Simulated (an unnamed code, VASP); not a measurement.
# Cross-check of AlNi3 between VASP and the unnamed code, part 2 of 2

One calculation is typed for both programs; each brings its own data sets. How far apart do they land? The cell is taken from a series of runs on this material, whose earlier steps may have relaxed, scaled, displaced or heated it; both programs get it as it stands.

VASP 6.6.1 and the unnamed code.

So far, moment of the cell, from the last line of the log: step 4 (comparison) 0.212.

## Step 5: unnamed code: single point, PBE, pair 2

Level of this step: the unnamed code beside VASP: Kohn-Sham DFT, plane waves, PBE (unnamed code).

With cell and atoms fixed, the geometry can't cause a difference; cores, projectors, grids and the points listed under the comparison can.

The cell is taken from a series of runs on this material, whose earlier steps may have relaxed, scaled, displaced or heated it; both programs get it as it stands.

Input file input.yaml:

```yaml
crystal:
  lattice:
    - [3.29754457, 0.0, 0.0]
    - [0.0, 3.29754457, 0.0]
    - [0.0, 0.0, 3.29754457]
  atoms:
    - { symbol: Al, position: [0.0, 0.0, 0.0] }
    - { symbol: Ni, position: [0.0, 0.5, 0.5], spin: 1.0 }
    - { symbol: Ni, position: [0.5, 0.0, 0.5], spin: 1.0 }
    - { symbol: Ni, position: [0.5, 0.5, 0.0], spin: 1.0 }
magnetization:
  spin_polarized: true
kpoints:
  mp_grid: { grid: [12, 12, 12] }
hamiltonian:
  xc: pbe
  pseudopotentials: { kind: paw, paw: { folder: soft_1 } }
scf:
  occupations: { method: fermi_dirac, width: 0.05 }
  max_iter: 120
  convergence: { dr2_threshold: 1.0e-08 }
  lower_state_search: "off"
basis:
  ecutwfc: 420.0
output:
  stress: true
```

Started as:

```bash
> dft run input.yaml --threads 1 --pin off --max-ram 2560MiB --backend cpu --events-out ev --progress --plain --runs-dir out
```

Numbers of over 12 decimals in the logs are rounded to 6 here.

Output:

```text
[...]
Crystal: 4 atoms, lattice volume = 35.857 Å³
Basis set: ecut = 420 eV, 739 PW (Γ)
Bands: 36, of which v1, the nominal top of the filled ones, is band 29 counted from 1 (28 counted from 0)
Symmetry: 48 space group operations
[...]
k-points: 84 of 1728
[...]
Internal energy: -18056.644913 eV  (E = F + TS)
E sigma→0 (E₀):  -18056.660753 eV
Entropy (-TS):   -0.031680 eV (-7.920 meV/atom)
Fermi energy:    20.703445 eV
[...]
--- Stress (GPa, compression-positive) ---
       72.897327       0.000000       0.000000
       -0.000000      72.897327       0.000000
        0.000000       0.000000      72.897327
  P = ⅓ Tr σ = 72.8973 GPa (728.973 kbar)
[key lines of the parts left out:]
SCF converged after 19 iterations
Magnetization: 0.2120 μB (28.6060 up, 28.3940 down)
Free energy (F): -18056.676593 eV
```

Elapsed: 48 s, on 1 thread of Intel Xeon at 2.50GHz (Skylake/Cascade Lake), shared host; peak memory 0.42 GiB.

The value for the moment of the cell, from the last line of the log stays at 0.212, as in step 4 (changed since: other starting moments).

## Step 6: VASP: single point, PBE, pair 2

The same cell, functional, mesh and smearing now go to VASP, with its own data sets.

Input file INCAR:

```
SYSTEM = AlNi3
PREC = Accurate
ENCUT = 600
EDIFF = 1E-06
NELM = 200
ISMEAR = -1
SIGMA = 0.05
LREAL = .FALSE.
ALGO = Normal
GGA = PE
NBANDS = 25
ISPIN = 2
MAGMOM = -0 0.08 0.08 0.08
LASPH = .TRUE.
LMAXMIX = 4
LORBIT = 11
LWAVE = .FALSE.
LCHARG = .FALSE.
ISIF = 2
GGA_COMPAT = .FALSE.
KPAR = 2
```

Input file POSCAR:

```
AlNi3
1.0
    3.2975445700      0.0000000000      0.0000000000
    0.0000000000      3.2975445700      0.0000000000
    0.0000000000      0.0000000000      3.2975445700
Al Ni
1 3
Direct
    0.0000000000      0.0000000000      0.0000000000
    0.0000000000      0.5000000000      0.5000000000
    0.5000000000      0.0000000000      0.5000000000
    0.5000000000      0.5000000000      0.0000000000
```

Input file KPOINTS:

```
Automatic mesh
0
Gamma
12 12 12
0 0 0
```

PAW data sets: Al and Ni (PBE family, release 64).

Started as:

```bash
> mpirun -np 2 vasp_std
```

Output:

```text
[... set-up lines as in an earlier step ...]
 entering main loop
       N       E                     dE             d eps       ncg     rms          rms(c)
[... 14 cycles as in an earlier step ...]
   1 F= -.20175520E+02 E0= -.20159355E+02  d E =-.323284E-01  mag=     0.0263
```

Hardware: 2 MPI ranks of Intel Xeon 6975P-C (Granite Rapids), shared host.

From OUTCAR (step 6):

```text
[... 7 parts as in an earlier step ...]

[... 1 further part left out ...]
[key lines of the parts left out:]
E-fermi :  12.9770
```

The run ends at a pressure of 72.43 GPa.

## Step 7: Side by side

What differs besides the data sets and the points named for the pairs above, as far as they apply: the data sets hold 57 valence electrons in the unnamed code (on its PAW soft_1 files) and 33 in VASP. Total energies have different zeros and are not compared.

Compared:

| quantity | unnamed code | VASP | difference |
| --- | --- | --- | --- |
| pressure (GPa) | 72.90 | 72.43 | +0.47 |
| total moment (μB) | 0.21 | 0.03 | +0.19 |
| moment on Ni2 (μB) | 0.08 | 0.01 | +0.07 |
| moment on Ni3 (μB) | 0.08 | 0.01 | +0.07 |
| moment on Ni4 (μB) | 0.08 | 0.01 | +0.07 |

## Step 8: unnamed code: single point, PBE, pair 3

With cell and atoms fixed, the geometry can't cause a difference; cores, projectors, grids and the points listed under the comparison can. The cell compared in this pair holds 38.48 Å³, against 35.86 Å³ for the pair before.

The cell is taken from a series of runs on this material, whose earlier steps may have relaxed, scaled, displaced or heated it; both programs get it as it stands.

input.yaml, as its differences from that of step 5:

```diff
@@ -2,5 +2,5 @@
   lattice:
-    - [3.29754457, 0.0, 0.0]
-    - [0.0, 3.29754457, 0.0]
-    - [0.0, 0.0, 3.29754457]
+    - [3.37608688, 0.0, 0.0]
+    - [0.0, 3.37608688, 0.0]
+    - [0.0, 0.0, 3.37608688]
   atoms:
```

Started as:

```bash
> dft run input.yaml --threads 1 --pin off --max-ram 2560MiB --backend cpu --events-out ev --progress --plain --runs-dir out
```

Output:

```text
[...]
Crystal: 4 atoms, lattice volume = 38.481 Å³
Basis set: ecut = 420 eV, 739 PW (Γ)
Bands: 36, of which v1, the nominal top of the filled ones, is band 29 counted from 1 (28 counted from 0)
Symmetry: 48 space group operations
[...]
k-points: 84 of 1728
[...]
Internal energy: -18057.587868 eV  (E = F + TS)
E sigma→0 (E₀):  -18057.602178 eV
Entropy (-TS):   -0.028621 eV (-7.155 meV/atom)
Fermi energy:    19.041090 eV
[...]
--- Stress (GPa, compression-positive) ---
       43.543472       0.000000       0.000000
       -0.000000      43.543472       0.000000
        0.000000       0.000000      43.543472
  P = ⅓ Tr σ = 43.5435 GPa (435.435 kbar)
[key lines of the parts left out:]
SCF converged after 17 iterations
Magnetization: 0.5365 μB (28.7683 up, 28.2317 down)
Free energy (F): -18057.616489 eV
```

Run time: 46 s. Hardware: 1 thread of Intel Xeon at 2.50GHz (Skylake/Cascade Lake), shared host; peak memory 0.43 GiB.

For the moment of the cell, from the last line of the log, step 4 gave 0.212; this run, with cell volume +7.3 %, gives 0.537 (+153 %).

## Step 9: VASP: single point, PBE, pair 3

The same cell, functional, mesh and smearing now go to VASP, with its own data sets.

INCAR, as its differences from that of step 6:

```diff
@@ -12,3 +12,3 @@
 ISPIN = 2
-MAGMOM = -0 0.08 0.08 0.08
+MAGMOM = -0.01 0.2 0.2 0.2
 LASPH = .TRUE.
```

Input file POSCAR:

```
AlNi3
1.0
    3.3760868800      0.0000000000      0.0000000000
    0.0000000000      3.3760868800      0.0000000000
    0.0000000000      0.0000000000      3.3760868800
Al Ni
1 3
Direct
    0.0000000000      0.0000000000      0.0000000000
    0.0000000000      0.5000000000      0.5000000000
    0.5000000000      0.0000000000      0.5000000000
    0.5000000000      0.5000000000      0.0000000000
```

KPOINTS is that of step 6.

Started as:

```bash
> mpirun -np 2 vasp_std
```

Output:

```text
[... set-up lines as in an earlier step ...]
 entering main loop
       N       E                     dE             d eps       ncg     rms          rms(c)
DAV:   1     0.205902747858E+03    0.20590E+03   -0.15538E+04  8600   0.196E+03
DAV:   2    -0.141957701800E+02   -0.22010E+03   -0.20587E+03  8411   0.340E+02
DAV:   3    -0.253491590363E+02   -0.11153E+02   -0.10637E+02  9683   0.101E+02
DAV:   4    -0.255314216934E+02   -0.18226E+00   -0.18205E+00 10037   0.117E+01
[...]
DAV:  22    -0.211087757801E+02    0.82591E-05   -0.44010E-05  9919   0.137E-01    0.175E-02
DAV:  23    -0.211087732627E+02    0.25174E-05   -0.18448E-05 10193   0.774E-02    0.305E-03
DAV:  24    -0.211087741427E+02   -0.88009E-06   -0.22326E-06  6293   0.165E-02
   1 F= -.21108774E+02 E0= -.21091105E+02  d E =-.353374E-01  mag=     0.0004
```

OUTCAR, selected parts (step 9):

```text
  Total       10.3406897     10.3406897     10.3406897     -0.0000000     -0.0000000     -0.0000000
  in kB      430.5456902    430.5456902    430.5456902     -0.0000000     -0.0000000     -0.0000000
  external PRESSURE =     430.5456902 kB  Pullay stress =       0.0000000 kB

 POSITION                                       TOTAL-FORCE (eV/Angst)
 -----------------------------------------------------------------------------------
      0.00000      0.00000      0.00000         0.000000      0.000000      0.000000
      0.00000      1.68804      1.68804         0.000000      0.000000      0.000000
      1.68804      0.00000      1.68804         0.000000      0.000000      0.000000
      1.68804      1.68804      0.00000         0.000000      0.000000      0.000000
 -----------------------------------------------------------------------------------
    total drift:                                0.000000      0.000000      0.000000

  FREE ENERGIE OF THE ION-ELECTRON SYSTEM (eV)
  ---------------------------------------------------
  free  energy   TOTEN  =       -21.1087741427 eV

  energy  without entropy=      -21.0734367043  energy(sigma->0) =      -21.09110542

 magnetization (x)
# of ion       s       p       d       tot
------------------------------------------
    1       -0.000  -0.000   0.000  -0.000
    2       -0.000  -0.000   0.000   0.000
    3       -0.000  -0.000   0.000   0.000
    4       -0.000  -0.000   0.000   0.000
--------------------------------------------------
tot         -0.000  -0.000   0.001   0.001

[... 1 part as in an earlier step ...]

[... 2 further parts left out ...]
[key lines of the parts left out:]
E-fermi :  11.8085
```

The run ends at a pressure of 43.05 GPa.

## Step 10: Side by side

What differs besides the data sets and the points named for the pairs above, as far as they apply: the data sets hold 57 valence electrons in the unnamed code (on its PAW soft_1 files) and 33 in VASP. Total energies have different zeros and are not compared.

Compared:

| quantity | unnamed code | VASP | difference |
| --- | --- | --- | --- |
| pressure (GPa) | 43.54 | 43.05 | +0.49 |
| total moment (μB) | 0.54 | 0.00 | +0.54 |
| moment on Ni2 (μB) | 0.20 | 0.00 | +0.20 |
| moment on Ni3 (μB) | 0.20 | 0.00 | +0.20 |
| moment on Ni4 (μB) | 0.20 | 0.00 | +0.20 |

The two runs ended with unlike total or site moments, perhaps in different magnetic states; the other differences may follow from that, so they don't measure the programs' precision.

## Step 11: What came out

- difference in total moment (single point, PBE, pair 1): 0.19 μB
- difference in total moment (single point, PBE, pair 2): 0.19 μB
- difference in total moment (single point, PBE, pair 3): 0.54 μB

The difference in total moment is 0.19 μB (single point, PBE, pair 1). The data sets hold unlike numbers of valence electrons (57 in the unnamed code and 33 in VASP), so part of the differences may come from the potentials. The single point, PBE, pair 3 pair compares unlike magnetic states, so its differences don't measure the programs. The runs of the single point, PBE, pair 3 pair ended with unlike moments, so it says little about numerical agreement. What causes the difference of the single point, PBE, pair 3 pair stays open here. Pairs 1 and 2 hold one cell, so they aren't independent. 5 further pairs of this series are not shown here. How closely two codes agree says nothing of how well the functional describes the real material.

[Lines on the potential files, build, host, timing and source positions are cut from VASP's logs without a mark.]

[Logs are printed without paths, hosts, clocks, repeated set-up lines and the standing remarks that a program may print on its own settings, such as how far it seeks lower states.]

[Hosts, paths, dates, database ids (printed as entryN), source tags and the programs' standing remarks are cut or masked in the printed files.]

[VASP runs that did not converge can be left out without a line of their own.]
